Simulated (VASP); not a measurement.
# YTe (I4mm) in VASP: single point with PBEsol

Aim: the single point of YTe with PBEsol.

All numbers are computed with VASP 6.6.1; they aren't measurements. Logs are shortened: lines on timing, memory, paths and dates and some standing lists are left out, and cuts for length are marked.

### Step 1. The cell of the first run

The structure is tetragonal, space group I4mm (No. 107). The conventional cell has a = 4.310 Å, b = 4.310 Å, c = 6.095 Å, α = 90.00°, β = 90.00°, γ = 90.00°. Within 3.5 Å of Y (site symmetry 4mm) lie 6 Te at 2.67 to 3.42 Å. Te (site symmetry 4mm) has 6 Y at 2.67 to 3.42 Å within 3.5 Å.

### Step 2. Single point, PBEsol (one atom moved)

The input, INCAR:

```
PREC     = Accurate       # precision mode
ENCUT    = 520            # plane-wave cutoff, eV
EDIFF    = 1E-6           # SCF threshold, eV
ISMEAR   = 0              # smearing method
SIGMA    = 0.1            # smearing width, eV
LREAL    = F              # projectors in reciprocal space
LASPH    = T              # aspherical terms in the spheres
NELM     = 100            # most SCF steps
ALGO     = Normal         # electronic algorithm
ISIF     = 2              # what is computed and relaxed
LWAVE    = F              # write WAVECAR
LCHARG   = F              # write CHGCAR
GGA      = PS             # functional
NBANDS   = 16             # bands
```

The input, KPOINTS:

```
regular mesh
0
Gamma
  10 10 10
```

The input, POSCAR:

```
YTe
1.0
    0.0000000000      3.0475000000      3.0475000000
    3.0475000000      0.0000000000      3.0475000000
    3.0475000000      3.0475000000      0.0000000000
Y Te
1 1
Direct
    0.0000000000      0.0000000000      0.0000000000
    0.5615258409      0.4384741591      0.5615258409
```

Potentials or basis: VASP PAW PBE potentials, release 64 (Y_sv, Te).

Started as:

```bash
cat potpaw_PBE.64/Y_sv/POTCAR potpaw_PBE.64/Te/POTCAR > POTCAR
mpirun -np 1 vasp_std > vasp.out
```

OUTCAR:

```text
PREC = Accurate
   ENCUT = 520
   EDIFF = 1E-6
   ISMEAR = 0
   LREAL = F
   LASPH = T
   NELM = 100
   ISIF = 2
   GGA = PS

 ion  position               nearest neighbor table
   1  0.000  0.000  0.000-   2 2.67   2 3.07   2 3.07   2 3.07   2 3.07   2 3.42
   2  0.562  0.438  0.562-   1 2.67   1 3.07   1 3.07   1 3.07   1 3.07   1 3.42

  LATTYP: Found a face centered cubic cell.
 ALAT       =     6.0950000000

  Lattice vectors:

 A1 = (   0.0000000000,   3.0475000000,   3.0475000000)
 A2 = (   3.0475000000,   0.0000000000,   3.0475000000)
 A3 = (   3.0475000000,   3.0475000000,   0.0000000000)

Analysis of symmetry for initial positions (statically):
=====================================================================
 Subroutine PRICEL returns:
 Original cell was already a primitive cell.

 Routine SETGRP: Setting up the symmetry group for a
 face centered cubic supercell.

 Subroutine GETGRP returns: Found  8 space group operations
 (whereof  8 operations were pure point group operations)
 out of a pool of 48 trial point group operations.

The static configuration has the point symmetry C_4v.

Analysis of symmetry for dynamics (positions and initial velocities):
=====================================================================
 Subroutine PRICEL returns:
 Original cell was already a primitive cell.

 Routine SETGRP: Setting up the symmetry group for a
 face centered cubic supercell.

 Subroutine GETGRP returns: Found  8 space group operations
 (whereof  8 operations were pure point group operations)
 out of a pool of 48 trial point group operations.

The dynamic configuration has the point symmetry C_4v.

 Subroutine INISYM returns: Found  8 space group operations
 (whereof  8 operations are pure point group operations),
 and found     1 'primitive' translations

----------------------------------------------------------------------------------------

                                     Primitive cell

  volume of cell :      56.6058

  direct lattice vectors                    reciprocal lattice vectors
     0.000000000  3.047500000  3.047500000    -0.164068909  0.164068909  0.164068909
     3.047500000  0.000000000  3.047500000     0.164068909 -0.164068909  0.164068909
     3.047500000  3.047500000  0.000000000     0.164068909  0.164068909 -0.164068909

  length of vectors
     4.309815831  4.309815831  4.309815831     0.284175686  0.284175686  0.284175686

  position of ions in fractional coordinates (direct lattice)
     0.000000000  0.000000000  0.000000000
     0.561525841  0.438474159  0.561525841

  ion indices of the primitive-cell ions
   primitive index   ion index
                 1           1
                 2           2

----------------------------------------------------------------------------------------

 KPOINTS: regular mesh

Automatic generation of k-mesh.
 Grid dimensions read from file:
 generate k-points for:   10   10   10

 Generating k-lattice:

  Cartesian coordinates                     Fractional coordinates (reciprocal lattice)
    -0.016406891  0.016406891  0.016406891     0.100000000  0.000000000  0.000000000
     0.016406891 -0.016406891  0.016406891     0.000000000  0.100000000  0.000000000
     0.016406891  0.016406891 -0.016406891     0.000000000  0.000000000  0.100000000

  Length of vectors
     0.028417569  0.028417569  0.028417569

  Shift w.r.t. Gamma in fractional coordinates (k-lattice)
     0.000000000  0.000000000  0.000000000

 Subroutine IBZKPT returns following result:
 ===========================================

 Found    102 irreducible k-points:

 Following reciprocal coordinates:
            Coordinates               Weight
  0.000000  0.000000  0.000000      1.000000
  0.100000  0.000000  0.000000      8.000000
  0.200000  0.000000  0.000000      8.000000
  0.300000  0.000000  0.000000      8.000000
  0.400000  0.000000  0.000000      8.000000
  0.500000  0.000000  0.000000      4.000000
[... 16 lines left out ...]
 -0.100000  0.100000  0.000000      8.000000
  0.100000  0.000000 -0.100000      4.000000
 [... further k-points ...]
   k-points           NKPTS =    102   k-points in BZ     NKDIM =    102   number of bands    NBANDS=     16
   number of dos      NEDOS =    301   number of ions     NIONS =      2
   total plane-waves  NPLWV =  32768
   dimension x,y,z NGX =    32 NGY =   32 NGZ =   32
   dimension x,y,z NGXF=    64 NGYF=   64 NGZF=   64
   ions per type =               1   1
   NGX,Y,Z   is equivalent  to a cutoff of  12.34, 12.34, 12.34 a.u.
   NGXF,Y,Z  is equivalent  to a cutoff of  24.69, 24.69, 24.69 a.u.
 SYSTEM =  unknown system
   PREC   = accura    normal or accurate (medium, high low for compatibility)
   ISTART =      0    job   : 0-new  1-cont  2-samecut
   ICHARG =      2    charge: 1-file 2-atom 10-const
   ISPIN  =      1    spin polarized calculation?
   LNONCOLLINEAR =      F non collinear calculations
   LSORBIT =      F    spin-orbit coupling
   LASPH  =      T    aspherical Exc in radial PAW
   ENCUT  =  520.0 eV  38.22 Ry    6.18 a.u.   8.01  8.01  8.01*2*pi/ulx,y,z
   NELM   =    100;   NELMIN=  2; NELMDL= -5     # of ELM steps
   EDIFF  = 0.1E-05   stopping-criterion for ELM
   LREAL  =      F    real-space projection
   EDIFFG = 0.1E-04   stopping-criterion for IOM
   NSW    =      0    number of steps for IOM
   IBRION =     -1    ionic relax: 0-MD 1-quasi-New 2-CG
   NFREE  =      0    steps in history (QN), initial steepest desc. (CG)
   ISIF   =      2    stress and relaxation
   ISYM   =      2    0-nonsym 1-usesym 2-fastsym
   POTIM  = 0.5000    time-step for ionic-motion
   TEBEG  =    0.0;   TEEND  =   0.0 temperature during run
   PSTRESS=    0.0 pullay stress
   NELECT =      17.0000    total number of electrons
   NUPDOWN=      -1.0000    fix difference up-down
   EMIN   =  10.00;   EMAX   =-10.00  energy-range for DOS
   EFERMI =   0.00;   METHOD = LEGACY
   ISMEAR =     0;   SIGMA  =   0.10  broadening in eV -4-tet -1-fermi 0-gaus
   EFERMI_NEDOS =   21; number of points for ismear=-14 and -15
   IALGO  =     38    algorithm
   IMIX   =      4    mixing-type and parameters
     AMIX     =   0.40;   BMIX     =  1.00
     AMIX_MAG =   1.60;   BMIX_MAG =  1.00
  volume/ion in A,a.u.               =      28.30       191.00
  Fermi-wavevector in a.u.,A,eV,Ry     =   1.096320  2.071745 16.353088  1.201918
  Thomas-Fermi vector in A             =   2.232660
   LORBIT       =      0    0 simple, 1 ext, 2 COOP (PROOUT), +10 PAW based schemes
   GGA     = PS    functional components
   LHFCALC =     F    Hartree Fock is set to
   AEXX    =    0.0000 exact exchange contribution
   IVDW    =     0    specifies the selected vdW correction
   LEPSILON=     F    determine dielectric tensor
   LRPA    =     F    only Hartree local field effects (RPA)
 non-spin polarized calculation
 Gauss-broadening in eV      SIGMA  =   0.10
  energy-cutoff  :      520.00
  volume of cell :       56.61
 maximum number of plane-waves:      1540
   NGX = 17   NGY = 17   NGZ = 17

 number of electron      17.0000001 magnetization

 Free energy of the ion-electron system (eV)
  ---------------------------------------------------
  ext. energy  EPLUGINS =         0.00000000
  ---------------------------------------------------
  free energy    TOTEN  =       -12.61037889 eV

  energy without entropy =      -12.60296158  energy(sigma->0) =      -12.60667023

 E-fermi :   6.7920     XC(G=0): -10.0114

 val. band max:        6.7885455830   @ k =   0.1000  -0.3000   0.4000
 cond. band min:       6.7978173243   @ k =   0.1000   0.0000  -0.1000
 fundamental gap:      0.0092717413
 Fermi energy:         6.7919617867

 k-point     1 :       0.0000    0.0000    0.0000
  band No.  band energies     occupation
      1     -36.7222      2.00000
      2     -16.8418      2.00000
      3     -16.7380      2.00000
      4     -16.7380      2.00000
      5      -6.3904      2.00000
      6       4.1627      2.00000
[... 8 lines left out ...]
     15      11.8469      0.00000
     16      16.7461      0.00000

 k-point     2 :       0.1000    0.0000    0.0000
  band No.  band energies     occupation
      1     -36.7215      2.00000
      2     -16.8487      2.00000
      3     -16.7468      2.00000
      4     -16.7389      2.00000
      5      -6.3008      2.00000
      6       3.5116      2.00000
[... 8 lines left out ...]
     15      12.1913      0.00000
     16      15.5392      0.00000

 k-point     3 :       0.2000    0.0000    0.0000
  band No.  band energies     occupation
      1     -36.7196      2.00000
      2     -16.8713      2.00000
      3     -16.7651      2.00000
      4     -16.7412      2.00000
      5      -6.0535      2.00000
      6       2.5113      2.00000
[... 8 lines left out ...]
     15      12.8307      0.00000
     16      14.3983      0.00000

 k-point     4 :       0.3000    0.0000    0.0000
  band No.  band energies     occupation
      1     -36.7173      2.00000
      2     -16.9064      2.00000
      3     -16.7796      2.00000
      4     -16.7441      2.00000
      5      -5.7161      2.00000
      6       1.5296      2.00000
[... 8 lines left out ...]
     15      13.2281      0.00000
     16      13.4808      0.00000
[... 324 lines left out ...]
 k-point    22 :       0.1000    0.0000   -0.2000
  band No.  band energies     occupation
      1     -36.7184      2.00000
      2     -16.8748      2.00000
      3     -16.7908      2.00000
      4     -16.7392      2.00000
      5      -5.8999      2.00000
      6       2.0221      2.00000
[... 8 lines left out ...]
     15      13.0653      0.00000
     16      13.5648      0.00000

 k-point    23 :      -0.1000    0.1000    0.0000
  band No.  band energies     occupation
      1     -36.7204      2.00000
      2     -16.8631      2.00000
      3     -16.7504      2.00000
      4     -16.7466      2.00000
      5      -6.1603      2.00000
      6       2.9455      2.00000
[... 8 lines left out ...]
     15      12.6756      0.00000
     16      14.4351      0.00000

 k-point    24 :       0.1000    0.0000   -0.1000
  band No.  band energies     occupation
      1     -36.7204      2.00000
      2     -16.8538      2.00000
      3     -16.7676      2.00000
      4     -16.7377      2.00000
      5      -6.1654      2.00000
      6       2.8586      2.00000
[... 8 lines left out ...]
     15      12.6554      0.00000
     16      14.4211      0.00000

 [... further k-points ...]

------------------------ aborting loop because EDIFF is reached ----------------------------------------

  FORCE on cell =-STRESS in cart. coord.  units (eV):
  Direction    XX          YY          ZZ          XY          YZ          ZX
  --------------------------------------------------------------------------------------
  -------------------------------------------------------------------------------------
  Total       -0.4615987      4.9256763     -0.4615987      0.0000000      0.0000000      0.0000000
  in kB      -13.0651396    139.4168654    -13.0651396      0.0000000      0.0000000      0.0000000
  external PRESSURE =      37.7621954 kB  Pullay stress =       0.0000000 kB

 VOLUME and BASIS-vectors are now :
 -----------------------------------------------------------------------------
  energy-cutoff  :      520.00
  volume of cell :       56.61
      direct lattice vectors                 reciprocal lattice vectors
     0.000000000  3.047500000  3.047500000    -0.164068909  0.164068909  0.164068909
     3.047500000  0.000000000  3.047500000     0.164068909 -0.164068909  0.164068909
     3.047500000  3.047500000  0.000000000     0.164068909  0.164068909 -0.164068909

 POSITION                                       TOTAL-FORCE (eV/Angst)
 -----------------------------------------------------------------------------------
      0.00000      0.00000      0.00000         0.000000      2.962642      0.000000
      3.04750      3.42250      3.04750         0.000000     -2.962642      0.000000
 -----------------------------------------------------------------------------------
    total drift:                               -0.000000     -0.000277     -0.000000

  FREE ENERGIE OF THE ION-ELECTRON SYSTEM (eV)
  ---------------------------------------------------
  free  energy   TOTEN  =       -12.6103788860 eV

  energy  without entropy=      -12.6029615824  energy(sigma->0) =      -12.60667023
```

Run time: 60 s. Hardware: 1 thread of Intel Xeon Platinum 8375C at 2.90GHz (Ice Lake), shared host; peak memory 0.26 GiB.

Results:

* Free energy: -12.6104 eV
* Pressure: 3.8 GPa
* Largest force: 2.963 eV/Å
* Band gap on the k mesh: zero (an odd number of electrons rules out a gap without spin polarisation)

Forces on the atoms (eV/Å):
```
Y    0.000  2.963  0.000
Te   0.000 -2.963  0.000
```

Stress tensor (GPa, compression positive):
```
-1.31  0.00  0.00
 0.00 13.94  0.00
 0.00  0.00 -1.31
```

Caveat: the cell differs from its parent crystal (one atom moved); the stress differs along the axes, from -1 to 14 GPa; the PAW data sets were made with another functional, which shifts forces and pressure a little; spin-orbit coupling is left out, which moves the levels of the heavy elements; an odd number of electrons without spin polarisation forces a metal; a magnetic or distorted state may lie lower.
